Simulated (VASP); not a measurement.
# HfPbO3 (Pm-3m) in VASP: a series of runs

Runs on HfPbO3. Level: r2SCAN. Tasks: single point, relaxation of cell and atoms.

All numbers are computed with VASP 6.6.1; they aren't measurements. Logs are shortened: lines on timing, memory, paths and dates and some standing lists are left out, and cuts for length are marked.

## 1. The cell of the first run

The structure is cubic, space group Pm-3m (No. 221). Conventional cell: a = 4.266 Å, b = 4.266 Å, c = 4.266 Å, α = 90.00°, β = 90.00°, γ = 90.00°. Within 2.8 Å of Hf (site symmetry m-3m) lie 6 O at 2.13 Å. Within 4.0 Å of Pb (site symmetry m-3m) lie 12 O at 3.02 Å and 8 Hf at 3.69 Å. O (site symmetry 4/mmm) has 2 Hf at 2.13 Å within 2.8 Å.

## 2. Single point, r2SCAN (15.52 Å³/atom)

Contents of POSCAR:

```
HfPbO3
1.0
    4.2657192309      0.0000000000      0.0000000000
    0.0000000000      4.2657192309      0.0000000000
    0.0000000000      0.0000000000      4.2657192309
Hf Pb O
1 1 3
Direct
    0.5000000000      0.5000000000      0.5000000000
    0.0000000000      0.0000000000      0.0000000000
    0.0000000000      0.5000000000      0.5000000000
    0.5000000000      0.0000000000      0.5000000000
    0.5000000000      0.5000000000      0.0000000000
```

Contents of INCAR.step1:

```
ALGO = Normal ; EDIFF = 1E-4
ENCUT = 520 ; GGA = PE
ISMEAR = 0 ; LASPH = T
LCHARG = F ; LREAL = F
LWAVE = T ; NBANDS = 29
NELM = 60 ; PREC = Accurate
SIGMA = 0.02
```

Contents of INCAR.step2:

```
ALGO = Normal ; EDIFF = 1E-6
ENCUT = 520 ; ISIF = 2
ISMEAR = 0 ; ISTART = 1
LASPH = T ; LCHARG = T
LELF = T ; LMIXTAU = T
LREAL = F ; LVHAR = T
LWAVE = F ; METAGGA = R2SCAN
NBANDS = 29 ; NELM = 60
PREC = Accurate ; SIGMA = 0.02
```

Contents of KPOINTS:

```
k-points
0
Gamma
  6 6 6
```

Potentials or basis: VASP PAW PBE potentials, release 64 (Hf_pv, Pb_d, O).

Started as:

```
> cat potpaw_PBE.64/Hf_pv/POTCAR potpaw_PBE.64/Pb_d/POTCAR potpaw_PBE.64/O/POTCAR > POTCAR
> cp INCAR.step1 INCAR
> mpirun -np 1 vasp_std > vasp.out
> cp INCAR.step2 INCAR
> mpirun -np 1 vasp_std > vasp.out
```

OUTCAR:

```text
EDIFF = 1E-6
   ENCUT = 520
   ISIF = 2
   ISMEAR = 0
   ISTART = 1
   LASPH = T
   LREAL = F
   METAGGA = R2SCAN
   NELM = 60
   PREC = Accurate

 ion  position               nearest neighbor table
   1  0.500  0.500  0.500-   3 2.13   4 2.13   5 2.13   5 2.13   4 2.13   3 2.13   2 3.69   2 3.69
                             2 3.69   2 3.69   2 3.69   2 3.69   2 3.69   2 3.69
   2  0.000  0.000  0.000-   3 3.02   4 3.02   5 3.02   3 3.02   4 3.02   3 3.02   5 3.02   3 3.02
                             4 3.02   5 3.02   4 3.02   5 3.02   1 3.69   1 3.69   1 3.69   1 3.69
   3  0.000  0.500  0.500-   1 2.13   1 2.13   2 3.02   2 3.02   2 3.02   2 3.02
   4  0.500  0.000  0.500-   1 2.13   1 2.13   2 3.02   2 3.02   2 3.02   2 3.02
   5  0.500  0.500  0.000-   1 2.13   1 2.13   2 3.02   2 3.02   2 3.02   2 3.02

  LATTYP: Found a simple cubic cell.
 ALAT       =     4.2657192309

  Lattice vectors:

 A1 = (   4.2657192309,   0.0000000000,   0.0000000000)
 A2 = (   0.0000000000,   4.2657192309,   0.0000000000)
 A3 = (   0.0000000000,   0.0000000000,   4.2657192309)

Analysis of symmetry for initial positions (statically):
=====================================================================
 Subroutine PRICEL returns:
 Original cell was already a primitive cell.

 Routine SETGRP: Setting up the symmetry group for a
 simple cubic supercell.

 Subroutine GETGRP returns: Found 48 space group operations
 (whereof 48 operations were pure point group operations)
 out of a pool of 48 trial point group operations.

The static configuration has the point symmetry O_h .

Analysis of symmetry for dynamics (positions and initial velocities):
=====================================================================
 Subroutine PRICEL returns:
 Original cell was already a primitive cell.

 Routine SETGRP: Setting up the symmetry group for a
 simple cubic supercell.

 Subroutine GETGRP returns: Found 48 space group operations
 (whereof 48 operations were pure point group operations)
 out of a pool of 48 trial point group operations.

The dynamic configuration has the point symmetry O_h .

 Subroutine INISYM returns: Found 48 space group operations
 (whereof 48 operations are pure point group operations),
 and found     1 'primitive' translations

----------------------------------------------------------------------------------------

                                     Primitive cell

  volume of cell :      77.6206

  direct lattice vectors                    reciprocal lattice vectors
     4.265719231  0.000000000  0.000000000     0.234427056  0.000000000  0.000000000
     0.000000000  4.265719231  0.000000000     0.000000000  0.234427056  0.000000000
     0.000000000  0.000000000  4.265719231     0.000000000  0.000000000  0.234427056

  length of vectors
     4.265719231  4.265719231  4.265719231     0.234427056  0.234427056  0.234427056

  position of ions in fractional coordinates (direct lattice)
     0.500000000  0.500000000  0.500000000
     0.000000000  0.000000000  0.000000000
     0.000000000  0.500000000  0.500000000
     0.500000000  0.000000000  0.500000000
     0.500000000  0.500000000  0.000000000

  ion indices of the primitive-cell ions
   primitive index   ion index
                 1           1
                 2           2
                 3           3
                 4           4
                 5           5

----------------------------------------------------------------------------------------

 KPOINTS: k-points

Automatic generation of k-mesh.
 Grid dimensions read from file:
 generate k-points for:    6    6    6

 Generating k-lattice:

  Cartesian coordinates                     Fractional coordinates (reciprocal lattice)
     0.039071176  0.000000000  0.000000000     0.166666667  0.000000000  0.000000000
     0.000000000  0.039071176  0.000000000     0.000000000  0.166666667  0.000000000
     0.000000000  0.000000000  0.039071176     0.000000000  0.000000000  0.166666667

  Length of vectors
     0.039071176  0.039071176  0.039071176

  Shift w.r.t. Gamma in fractional coordinates (k-lattice)
     0.000000000  0.000000000  0.000000000

 Subroutine IBZKPT returns following result:
 ===========================================

 Found     20 irreducible k-points:

 Following reciprocal coordinates:
            Coordinates               Weight
  0.000000  0.000000  0.000000      1.000000
  0.166667  0.000000  0.000000      6.000000
  0.333333  0.000000  0.000000      6.000000
  0.500000  0.000000  0.000000      3.000000
  0.166667  0.166667  0.000000     12.000000
  0.333333  0.166667  0.000000     24.000000
[... 12 lines left out ...]
  0.500000  0.500000  0.333333      6.000000
  0.500000  0.500000  0.500000      1.000000
   k-points           NKPTS =     20   k-points in BZ     NKDIM =     20   number of bands    NBANDS=     29
   number of dos      NEDOS =    301   number of ions     NIONS =      5
   total plane-waves  NPLWV =  32768
   dimension x,y,z NGX =    32 NGY =   32 NGZ =   32
   dimension x,y,z NGXF=    64 NGYF=   64 NGZF=   64
   ions per type =               1   1   3
   NGX,Y,Z   is equivalent  to a cutoff of  12.47, 12.47, 12.47 a.u.
   NGXF,Y,Z  is equivalent  to a cutoff of  24.94, 24.94, 24.94 a.u.
 SYSTEM =  unknown system
   PREC   = accura    normal or accurate (medium, high low for compatibility)
   ISTART =      1    job   : 0-new  1-cont  2-samecut
   ICHARG =      0    charge: 1-file 2-atom 10-const
   ISPIN  =      1    spin polarized calculation?
   LNONCOLLINEAR =      F non collinear calculations
   LSORBIT =      F    spin-orbit coupling
   LASPH  =      T    aspherical Exc in radial PAW
   ENCUT  =  520.0 eV  38.22 Ry    6.18 a.u.   7.93  7.93  7.93*2*pi/ulx,y,z
   NELM   =     60;   NELMIN=  2; NELMDL=  0     # of ELM steps
   EDIFF  = 0.1E-05   stopping-criterion for ELM
   LREAL  =      F    real-space projection
   EDIFFG = 0.1E-04   stopping-criterion for IOM
   NSW    =      0    number of steps for IOM
   IBRION =     -1    ionic relax: 0-MD 1-quasi-New 2-CG
   NFREE  =      0    steps in history (QN), initial steepest desc. (CG)
   ISIF   =      2    stress and relaxation
   ISYM   =      2    0-nonsym 1-usesym 2-fastsym
   POTIM  = 0.5000    time-step for ionic-motion
   TEBEG  =    0.0;   TEEND  =   0.0 temperature during run
   PSTRESS=    0.0 pullay stress
   NELECT =      42.0000    total number of electrons
   NUPDOWN=      -1.0000    fix difference up-down
   EMIN   =  10.00;   EMAX   =-10.00  energy-range for DOS
   EFERMI =   0.00;   METHOD = LEGACY
   ISMEAR =     0;   SIGMA  =   0.02  broadening in eV -4-tet -1-fermi 0-gaus
   EFERMI_NEDOS =   21; number of points for ismear=-14 and -15
   IALGO  =     38    algorithm
   IMIX   =      4    mixing-type and parameters
     AMIX     =   0.40;   BMIX     =  1.00
     AMIX_MAG =   1.60;   BMIX_MAG =  1.00
  volume/ion in A,a.u.               =      15.52       104.76
  Fermi-wavevector in a.u.,A,eV,Ry     =   1.334030  2.520952 24.213426  1.779637
  Thomas-Fermi vector in A             =   2.462843
   LORBIT       =      0    0 simple, 1 ext, 2 COOP (PROOUT), +10 PAW based schemes
   METAGGA = R2SCAN    functional components
   LHFCALC =     F    Hartree Fock is set to
   AEXX    =    0.0000 exact exchange contribution
   IVDW    =     0    specifies the selected vdW correction
   LEPSILON=     F    determine dielectric tensor
   LRPA    =     F    only Hartree local field effects (RPA)
 non-spin polarized calculation
 Gauss-broadening in eV      SIGMA  =   0.02
  energy-cutoff  :      520.00
  volume of cell :       77.62
 maximum number of plane-waves:      2176
 NGX is ok and might be reduce to    32
   NGX = 15   NGY = 15   NGZ = 15

 number of electron      41.9999987 magnetization

 Free energy of the ion-electron system (eV)
  ---------------------------------------------------
  ext. energy  EPLUGINS =         0.00000000
  ---------------------------------------------------
  free energy    TOTEN  =      -132.94416240 eV

  energy without entropy =     -132.94416240  energy(sigma->0) =     -132.94416240

 E-fermi :   3.1729     XC(G=0): -11.1589

 val. band max:        3.0814174529   @ k =   0.5000   0.5000   0.0000
 cond. band min:       5.6960775921   @ k =   0.5000   0.0000   0.0000
 fundamental gap:      2.6146601393
 Fermi energy:         3.1728767521

 k-point     1 :       0.0000    0.0000    0.0000
  band No.  band energies     occupation
      1     -27.1096      2.00000
      2     -27.1096      2.00000
      3     -27.1096      2.00000
      4     -14.6610      2.00000
      5     -14.0761      2.00000
      6     -14.0761      2.00000
[... 21 lines left out ...]
     28      11.1123      0.00000
     29      11.1123      0.00000

 k-point     2 :       0.1667    0.0000    0.0000
  band No.  band energies     occupation
      1     -27.1347      2.00000
      2     -27.1090      2.00000
      3     -27.1090      2.00000
      4     -14.5697      2.00000
      5     -14.0476      2.00000
      6     -13.9888      2.00000
[... 21 lines left out ...]
     28      11.1633      0.00000
     29      11.9150      0.00000

 k-point     3 :       0.3333    0.0000    0.0000
  band No.  band energies     occupation
      1     -27.1841      2.00000
      2     -27.1077      2.00000
      3     -27.1077      2.00000
      4     -14.4293      2.00000
      5     -13.9826      2.00000
      6     -13.7748      2.00000
[... 21 lines left out ...]
     28      11.2395      0.00000
     29      12.7624      0.00000

 k-point     4 :       0.5000    0.0000    0.0000
  band No.  band energies     occupation
      1     -27.2084      2.00000
      2     -27.1071      2.00000
      3     -27.1071      2.00000
      4     -14.3763      2.00000
      5     -13.9434      2.00000
      6     -13.6644      2.00000
[... 21 lines left out ...]
     28      11.2683      0.00000
     29      12.9825      0.00000

 k-point     5 :       0.1667    0.1667    0.0000
  band No.  band energies     occupation
      1     -27.1342      2.00000
      2     -27.1338      2.00000
      3     -27.1084      2.00000
      4     -14.4770      2.00000
      5     -13.9909      2.00000
      6     -13.9408      2.00000
[... 21 lines left out ...]
     28      11.5367      0.00000
     29      12.3960      0.00000
[... 382 lines left out ...]
     28      14.4625      0.00000
     29      14.4625      0.00000

 k-point    18 :       0.5000    0.3333    0.3333
  band No.  band energies     occupation
      1     -27.2038      2.00000
      2     -27.1791      2.00000
      3     -27.1789      2.00000
      4     -13.8948      2.00000
      5     -13.8113      2.00000
      6     -13.7033      2.00000
[... 21 lines left out ...]
     28      13.9979      0.00000
     29      14.7803      0.00000

 k-point    19 :       0.5000    0.5000    0.3333
  band No.  band energies     occupation
      1     -27.2031      2.00000
      2     -27.2031      2.00000
      3     -27.1783      2.00000
      4     -13.8968      2.00000
      5     -13.7384      2.00000
      6     -13.7384      2.00000
[... 21 lines left out ...]
     28      13.6607      0.00000
     29      14.7999      0.00000

 k-point    20 :       0.5000    0.5000    0.5000
  band No.  band energies     occupation
      1     -27.2024      2.00000
      2     -27.2024      2.00000
      3     -27.2024      2.00000
      4     -13.7848      2.00000
      5     -13.7848      2.00000
      6     -13.7848      2.00000
[... 21 lines left out ...]
     28      13.7613      0.00000
     29      13.7613      0.00000

------------------------ aborting loop because EDIFF is reached ----------------------------------------

  FORCE on cell =-STRESS in cart. coord.  units (eV):
  Direction    XX          YY          ZZ          XY          YZ          ZX
  --------------------------------------------------------------------------------------
  -------------------------------------------------------------------------------------
  Total       -7.4543765     -7.4543765     -7.4543765      0.0000000     -0.0000000      0.0000000
  in kB     -153.8668653   -153.8668653   -153.8668653      0.0000000     -0.0000000      0.0000000
  external PRESSURE =    -153.8668653 kB  Pullay stress =       0.0000000 kB

 VOLUME and BASIS-vectors are now :
 -----------------------------------------------------------------------------
  energy-cutoff  :      520.00
  volume of cell :       77.62
      direct lattice vectors                 reciprocal lattice vectors
     4.265719231  0.000000000  0.000000000     0.234427056  0.000000000  0.000000000
     0.000000000  4.265719231  0.000000000     0.000000000  0.234427056  0.000000000
     0.000000000  0.000000000  4.265719231     0.000000000  0.000000000  0.234427056

 POSITION                                       TOTAL-FORCE (eV/Angst)
 -----------------------------------------------------------------------------------
      2.13286      2.13286      2.13286         0.000000      0.000000      0.000000
      0.00000      0.00000      0.00000         0.000000      0.000000      0.000000
      0.00000      2.13286      2.13286         0.000000      0.000000      0.000000
      2.13286      0.00000      2.13286         0.000000      0.000000      0.000000
      2.13286      2.13286      0.00000         0.000000      0.000000      0.000000
 -----------------------------------------------------------------------------------
    total drift:                                0.000000     -0.000000     -0.000000

  FREE ENERGIE OF THE ION-ELECTRON SYSTEM (eV)
  ---------------------------------------------------
  free  energy   TOTEN  =      -132.9441623991 eV

  energy  without entropy=     -132.9441623991  energy(sigma->0) =     -132.94416240
```

Wall time 5.3 min (1 thread of Intel Xeon 8259CL, shared host); peak memory 0.18 GiB.

What came out:

```
Free energy            : -132.9442 eV
Pressure               : -15.4 GPa
Band gap on the k mesh : 2.61 eV (least direct gap 2.85 eV)
```

Levels at points of the mesh, in eV from the valence-band top:
```csv
k point,band 19,band 20,band 21,band 22,band 23,band 24
"(0.00, 0.00, 0.00)",-0.62,-0.62,-0.62,4.46,4.46,4.46
"(0.50, 0.00, 0.00)",-0.59,-0.59,-0.24,2.61,4.52,5.26
"(0.50, 0.50, 0.00)",-1.68,-1.28,0.00,4.51,4.51,4.54
"(0.50, 0.50, 0.50)",-0.02,-0.02,-0.02,5.71,5.71,5.71
```

Caveat: the cell stands under tension; the PAW data sets were made with another functional, which shifts forces and pressure a little; spin-orbit coupling is left out, which moves the levels of the heavy elements. A k mesh can miss the band edges.

(Continued in part 2 of 2.)
